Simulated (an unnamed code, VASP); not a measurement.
# Cross-check of GeW between VASP and the unnamed code, part 2 of 2

Wanted: the spread between two codes on one cell, functional and k mesh. The cell is invented: As first built, before any earlier steps moved the atoms (in the runner's words): it takes the MoWC2 structure with some of its atoms replaced by other elements, volume scaled by an estimate. It may not be a known or stable phase. The cell is taken from a series of VASP runs on this material, whose earlier steps may have relaxed, scaled or displaced it; both programs get it as it stands.

VASP 6.6.1 and the unnamed code.

So far: The starting structure; VASP: relaxation of cell and atoms, RPBE with D3(BJ).

## 3. The unnamed code: relaxation of cell and atoms, RPBE with D3(BJ)

Level of this step: the unnamed code beside VASP: Kohn-Sham DFT, plane waves, RPBE with D3(BJ) (unnamed code).

The unnamed code runs on its default PAW (the set named soft_2) files.

The same cell, functional, mesh and smearing now go to the unnamed code, which takes its cutoff from its data sets.

The input, input.yaml:

```yaml
crystal:
  lattice:
    - [3.090238, 0.0, 0.0]
    - [0.0, 3.180432, 0.0]
    - [0.0, 0.0, 5.511191]
  atoms:
    - { symbol: W, position: [0.5, 0.5, 0.16603008] }
    - { symbol: W, position: [0.5, 0.0, 0.66718481] }
    - { symbol: Ge, position: [0.0, 0.0, 0.99870382] }
    - { symbol: Ge, position: [0.0, 0.5, 0.50138328] }
hamiltonian:
  xc: rpbe
  pseudopotentials: { kind: paw }
  dispersion: d3bj
kpoints:
  mp_grid: { grid: [6, 6, 4] }
scf:
  occupations: { method: fermi_dirac, width: 0.05 }
relax:
  f_tol: 0.01
  max_steps: 60
  cell: { stress_tol: 0.05 }
output:
  forces: true
  stress: true
```

Launch:

```bash
> dft run input.yaml --threads 4 --pin off --max-ram 9216MiB --backend cpu --events-out ev --progress --plain --runs-dir out
```

Numbers of over 12 decimals in the logs are rounded to 6 here.

The log of the run:

```text
Engine: dft, x86_64-unknown-linux-gnu
Pseudopotentials: kind: paw
Pseudopotential: W, paw, valence charge 14, recommended cutoff 420 eV (normal), W.paw
Pseudopotential: Ge, paw, valence charge 14, recommended cutoff 420 eV (normal), Ge.paw
Functional definition: RPBE
  parameter kappa = 0.804
  parameter beta = 0.066725
  exchange = rpbe_x(kappa = kappa, mu = beta*pi^2/3)
  correlation = pbe_c(beta = beta)
Crystal: 4 atoms, lattice volume = 54.166 Å³
Basis set: ecut = 420 eV, 1059 PW (Γ), exchange–correlation on 48×48×80 points (8 copies of the dense FFT grid, shifted against one another)
Bands: 34, of which v1, the nominal top of the filled ones, is band 28 counted from 1 (27 counted from 0)
Symmetry: 4 space group operations
Space group: Pmm2 (ITA 25), of the structure as read, at distance tolerance 3.8e-5 Å
k-points: 48 of 144 (time reversal used)
Non-local potential: W, projectors of the file, l = 0: 3, l = 1: 2, l = 2: 2, l = 3: 1
Non-local potential: Ge, projectors of the file, l = 0: 2, l = 1: 2, l = 2: 3, l = 3: 1
PAW form: soft (Blöchl's): semilocal exchange-correlation on the pseudo side does not see the compensation charge
PAW frozen core: W, regenerated for the run's functional, and the local potential with it (the file was generated under x = pbe(κ = 0.804, μ = 0.219515), c = pbe(β = 0.066725))
PAW frozen core: Ge, regenerated for the run's functional, and the local potential with it (the file was generated under x = pbe(κ = 0.804, μ = 0.219515), c = pbe(β = 0.066725))
PAW one-centre angular grid: W, 590 points (default); XC on 64 Gauss nodes
PAW one-centre angular grid: Ge, 590 points (default); XC on 64 Gauss nodes
Initial density: superposition of atomic densities (neutral atoms: chi_scale 0, normalization atom), corrected by the library's trained network
Initial wavefunctions: pseudopotential atomic-orbital guess
Functional: x = rpbe, c = pbe(β = 0.066725)
SCF iter   1: F=—  HF=-29408.426583 eV  |F-HF|=—  |Δ(HF+E_count)|=         —  Δρ=8.95e-3  dr2=2.96e-2  ethr=1.77e-3  ⟨swp⟩=5.9  Hψ=6965  notcnv=0
preconditioner: auto → Kerker (q_TF=auto, 2.743 Å⁻¹)  [metal: Δε(μ)=0.013 eV  Ē_g=17.938 eV  σ=0.050 eV  W_gap=0.06  n_scr=16 (ndim 8)  ℏωp=31.9 eV  f_vac=0.000  D(μ)=1.16/eV (n_scr^D=2)]
SCF iter   2: F=—  HF=-29408.425539 eV  |F-HF|=—  |Δ(HF+E_count)|=   1.04e-3  Δρ=5.50e-3  dr2=1.15e-2  ethr=5.29e-5  ⟨swp⟩=1.1  Hψ=2022  notcnv=0  defer=10
SCF iter   3: F=—  HF=-29408.425650 eV  |F-HF|=—  |Δ(HF+E_count)|=   1.11e-4  Δρ=9.64e-4  dr2=3.21e-4  ethr=2.05e-5  ⟨swp⟩=2.6  Hψ=2496  notcnv=0  defer=10
SCF iter   4: F=—  HF=-29408.425415 eV  |F-HF|=—  |Δ(HF+E_count)|=   2.35e-4  Δρ=3.80e-4  dr2=5.13e-5  ethr=5.73e-7  ⟨swp⟩=2.0  Hψ=2540  notcnv=0  defer=10
SCF iter   5: F=—  HF=-29408.425394 eV  |F-HF|=—  |Δ(HF+E_count)|=   2.14e-5  Δρ=8.05e-5  dr2=4.11e-6  ethr=9.16e-8  ⟨swp⟩=2.2  Hψ=2331  notcnv=0  defer=10
SCF iter   6: F=—  HF=-29408.425394 eV  |F-HF|=—  |Δ(HF+E_count)|=   4.49e-7  Δρ=1.97e-5  dr2=2.10e-7  ethr=7.34e-9  ⟨swp⟩=2.0  Hψ=2058  notcnv=0  defer=10
SCF iter   7: F=-29408.425394 eV  HF=-29408.425394 eV  |F-HF|=1.72e-9  |Δ(HF+E_count)|=   5.49e-9  Δρ=3.74e-6  dr2=6.61e-9  ethr=1.79e-10  ⟨swp⟩=4.2  Hψ=5161  notcnv=0
SCF 1 converged in 7 iterations: F = -29408.425394 eV  dr2 = 6.61e-9
  greatest PAW one-centre occupation: 0.999 electrons in one spin orbital (limit 2), on the W atom at site 0 (counted from 0), in its partial waves of l = 0
relax step   1: F+E_penalty+E_count = -29408.42539410 eV  Δ(F+E_penalty+E_count) = +0.000e0 eV  max|allowed force component| = 2.215e-1 eV/Å  Δτ_max = 0.0000 Å  P = +18.477 GPa  Ω = 54.166 Å³  (7 SCF iters, dr2 threshold 1.00e-7 eV, accepted)
[... from here on, the SCF cycles and remarks between the steps are left out ...]
relax step   2: F+E_penalty+E_count = -29408.99649768 eV  Δ(F+E_penalty+E_count) = -5.711e-1 eV  max|allowed force component| = 7.115e-2 eV/Å  Δτ_max = 0.0057 Å  P = +2.666 GPa  Ω = 56.129 Å³  energy of the carried Pulay correction = -1.117e-3 eV  (6 SCF iters, dr2 threshold 4.00e-7 eV, accepted)
relax step   3: F+E_penalty+E_count = -29409.38179967 eV  Δ(F+E_penalty+E_count) = -3.853e-1 eV  max|allowed force component| = 2.475e-2 eV/Å  Δτ_max = 0.0035 Å  P = +2.698 GPa  Ω = 55.321 Å³  energy of the carried Pulay correction = -6.626e-4 eV  (6 SCF iters, dr2 threshold 4.00e-7 eV, accepted)
relax step   4: F+E_penalty+E_count = -29409.58191767 eV  Δ(F+E_penalty+E_count) = -2.001e-1 eV  max|allowed force component| = 1.006e-1 eV/Å  Δτ_max = 0.0060 Å  P = +2.672 GPa  Ω = 54.713 Å³  energy of the carried Pulay correction = -3.157e-4 eV  (6 SCF iters, dr2 threshold 4.00e-7 eV, accepted)
relax step   5: F+E_penalty+E_count = -29409.67696916 eV  Δ(F+E_penalty+E_count) = -9.505e-2 eV  max|allowed force component| = 6.408e-2 eV/Å  Δτ_max = 0.0063 Å  P = +0.972 GPa  Ω = 54.408 Å³  energy of the carried Pulay correction = -1.402e-4 eV  (6 SCF iters, dr2 threshold 4.00e-7 eV, accepted)
relax step   6: F+E_penalty+E_count = -29409.67720801 eV  Δ(F+E_penalty+E_count) = -2.389e-4 eV  max|allowed force component| = 2.022e-2 eV/Å  Δτ_max = 0.0016 Å  P = +0.179 GPa  Ω = 54.362 Å³  energy of the carried Pulay correction = -1.136e-4 eV  (6 SCF iters, dr2 threshold 4.00e-7 eV, accepted)
relax step   7: F+E_penalty+E_count = -29409.68043886 eV  Δ(F+E_penalty+E_count) = -3.231e-3 eV  max|allowed force component| = 1.963e-3 eV/Å  Δτ_max = 0.0028 Å  P = -0.117 GPa  Ω = 54.514 Å³  energy of the carried Pulay correction = -2.010e-4 eV  (6 SCF iters, dr2 threshold 4.00e-7 eV, accepted)
relax step   8: F+E_penalty+E_count = -29409.68052493 eV  Δ(F+E_penalty+E_count) = -8.608e-5 eV  max|allowed force component| = 4.176e-3 eV/Å  Δτ_max = 0.0005 Å  P = +0.146 GPa  Ω = 54.455 Å³  energy of the carried Pulay correction = -1.675e-4 eV  (6 SCF iters, dr2 threshold 1.38e-7 eV, accepted)
relax step   9: F+E_penalty+E_count = -29409.68052476 eV  Δ(F+E_penalty+E_count) = +1.711e-7 eV  max|allowed force component| = 7.723e-5 eV/Å  Δτ_max = 0.0001 Å  P = -0.033 GPa  Ω = 54.483 Å³  energy of the carried Pulay correction = -1.834e-4 eV  (6 SCF iters, dr2 threshold 1.02e-7 eV, accepted)
relax step  10: F+E_penalty+E_count = -29409.68052827 eV  Δ(F+E_penalty+E_count) = -3.506e-6 eV  max|allowed force component| = 1.034e-4 eV/Å  Δτ_max = 0.0000 Å  P = -0.000 GPa  Ω = 54.478 Å³  energy of the carried Pulay correction = -1.807e-4 eV  (6 SCF iters, dr2 threshold 7.39e-9 eV, accepted)
relax step  11: F+E_penalty+E_count = -29409.72057067 eV  Δ(F+E_penalty+E_count) = -4.004e-2 eV  max|allowed force component| = 6.282e-5 eV/Å  Δτ_max = 0.0000 Å  P = +1.118 GPa  Ω = 54.478 Å³  stress off target by 3.17e0 GPa  SCF on the basis re-selected at this cell (its energy is not comparable with the rows above)  (7 SCF iters)
relax step  12: F+E_penalty+E_count = -29409.72540435 eV  Δ(F+E_penalty+E_count) = -4.834e-3 eV  max|allowed force component| = 3.734e-3 eV/Å  Δτ_max = 0.0014 Å  P = +0.316 GPa  Ω = 54.534 Å³  energy of the carried Pulay correction = -2.653e-5 eV  (6 SCF iters, dr2 threshold 4.00e-7 eV, accepted)
relax step  13: F+E_penalty+E_count = -29409.72547069 eV  Δ(F+E_penalty+E_count) = -6.634e-5 eV  max|allowed force component| = 2.419e-3 eV/Å  Δτ_max = 0.0008 Å  P = -0.025 GPa  Ω = 54.600 Å³  energy of the carried Pulay correction = -6.341e-5 eV  (6 SCF iters, dr2 threshold 4.00e-7 eV, accepted)
relax step  14: F+E_penalty+E_count = -29409.72547642 eV  Δ(F+E_penalty+E_count) = -5.727e-6 eV  max|allowed force component| = 2.832e-4 eV/Å  Δτ_max = 0.0002 Å  P = +0.001 GPa  Ω = 54.595 Å³  energy of the carried Pulay correction = -6.037e-5 eV  (6 SCF iters, dr2 threshold 1.39e-8 eV, accepted)
relax step  15: F+E_penalty+E_count = -29409.72556162 eV  Δ(F+E_penalty+E_count) = -8.520e-5 eV  max|allowed force component| = 2.823e-4 eV/Å  Δτ_max = 0.0000 Å  P = -0.002 GPa  Ω = 54.595 Å³  stress off target by 4.18e-3 GPa  SCF on the basis re-selected at this cell (its energy is not comparable with the rows above)  (9 SCF iters)
basis re-selected at this cell: Δ(F+E_penalty+E_count) = -8.520e-5 eV, ΔP = -0.003 GPa vs the last step (what re-selecting the basis moved, of the pressure what is left beyond the Pulay correction that the steps carried, after the strain that the cell walked since its last selection, with what the two solves' SCF thresholds leave and, on support functions, any second-order correction that the steps lacked; it is no measure of the basis error at this ecutwfc). The dense FFT grid was sized anew with the basis: this SCF ran on 27×20×36 points, the steps before it on 25×20×36, so part of this shift can come from that change (see relax.cell in the input reference). [rest of the remark cut]
SCF converged after 9 iterations
Free energy (F): -29409.725562 eV
Harris-Foulkes:  -29409.725562 eV  (|F-HF|=0.00e0)
Internal energy: -29409.717143 eV  (E = F + TS)
E sigma→0 (E₀):  -29409.721352 eV
Entropy (-TS):   -0.008419 eV (-2.105 meV/atom)
Fermi energy:    21.718749 eV
--- Per-component energies (eV) ---
  E_band       = -132.891312
  E_kinetic    = 1148.998286
  E_local      = -4777.006444  (includes V_loc(G=0)·N_el)
  E_nonlocal   = 841.933640
  E_hartree    = 2074.430784
  E_xc         = -695.409898
  E_vxc        = -619.527224  (∫ρ·V_xc dr)
  E_paw        = -21203.948010  (= ΣΔE_a)
  E_vpaw       = -876.151677  (= ΣTr[D̂ρ^β])
  E_aug_tail   = 0.000539  (compensation charges beyond the density's cutoff)
  E_ewald      = -6782.777405
  E_disp       = -15.539673  (pairwise vdW)
  E_core_change = -0.398961  (= ΣΔE_core)
  E_smearing   = -0.008419  (= −TS)
  E_closure    = -0.000000  (closes the sum)
  Σ components = -29409.725562   (vs F -29409.725562, Δ=0.00e0)
--- Forces (eV/Å), atoms counted from 1 ---
  atom   1  W      0.00000000     0.00000000     0.00016787
  atom   2  W      0.00000000     0.00000000     0.00028233
  atom   3  Ge     0.00000000     0.00000000    -0.00022429
  atom   4  Ge     0.00000000     0.00000000    -0.00022592
  max |Σ_I F_I| component: 1.24e-8 eV/Å
--- Stress (GPa, compression-positive) ---
        0.001254      -0.000000       0.000000
       -0.000000      -0.004180      -0.000000
        0.000000      -0.000000      -0.002288
  P = ⅓ Tr σ = -0.0017 GPa (-0.017 kbar)
--- Relaxed structure (13 steps of the walk, 13 accepted, 2 SCFs on fresh bases) ---
  F+E_penalty+E_count = -29409.72556162 eV   max|allowed force component| = 2.823e-4 eV/Å   (the final SCF, on the basis selected at the relaxed cell)
  cell:  # Å, volume = 54.5947 Å³
    - [3.752533, 0.0, 0.0]
    - [0.0, 2.885434, 0.0]
    - [0.0, 0.0, 5.042138]
  atoms:
    - { symbol: W, position: [0.500000, 0.500000, 0.167548] }
    - { symbol: W, position: [0.500000, 0.0, 0.667548] }
    - { symbol: Ge, position: [0.0, 0.0, 0.999103] }
    - { symbol: Ge, position: [0.0, 0.500000, 0.499103] }
```

Wall time 17 s (4 threads of Intel Xeon Platinum 8488C (Sapphire Rapids), shared host); peak memory 0.47 GiB; 63 s of CPU time.

## 4. Side by side

Known differences besides the potentials themselves: both relaxations stop at a tolerance, which leaves soft axes loose, and VASP keeps its plane-wave basis; the data sets hold 56 valence electrons in the unnamed code (default PAW (the set named soft_2) files) and 40 in VASP; the cutoff is 420 eV in the unnamed code and 520 eV in VASP; the unnamed code makes its cores anew for this functional, VASP keeps those of its PBE data sets; VASP leaves aspherical gradient terms in its spheres out (LASPH is not set), the unnamed code keeps them; the unnamed code adds a Pulay correction to the stress that steers its cell, VASP none. Total energies have different zeros and are not compared.

The two programs side by side:

```csv
quantity,unnamed code,VASP,difference
volume (Å³),54.59,54.44,+0.29 %
"edge a after relaxation, in the typed setting (Å)",3.752,3.752,+0.02 %
"edge b after relaxation, in the typed setting (Å)",2.885,2.882,+0.13 %
"edge c after relaxation, in the typed setting (Å)",5.042,5.035,+0.14 %
```

The walks stopped with 0.00 GPa left in the unnamed code and 0.05 GPa in VASP; each walk ends within a tolerance, so the volume difference is uncertain by about these residues over the bulk modulus, most in soft cells.

## 5. Summary of results

| Property | Result |
| --- | --- |
| difference in volume (relaxation of cell and atoms, RPBE with D3(BJ)) | 0.29 % |

**Reading.** The difference in volume is 0.29 % (relaxation of cell and atoms, RPBE with D3(BJ)), within the 1.2 % picked in this series as the mark of a large difference, as far as the stopping tolerances let one tell. Such differences can come from data sets, numerical settings and the points named under the comparisons, not from the functional's error against experiment.

[Lines on the potential files, build, host, timing and source positions are cut from VASP's logs without a mark.]

[Logs are printed without paths, hosts, clocks, repeated set-up lines and the standing remarks that a program may print on its own settings, such as how far it seeks lower states.]

[Hosts, paths, dates, database ids (printed as entryN), source tags and the programs' standing remarks are cut or masked in the printed files.]
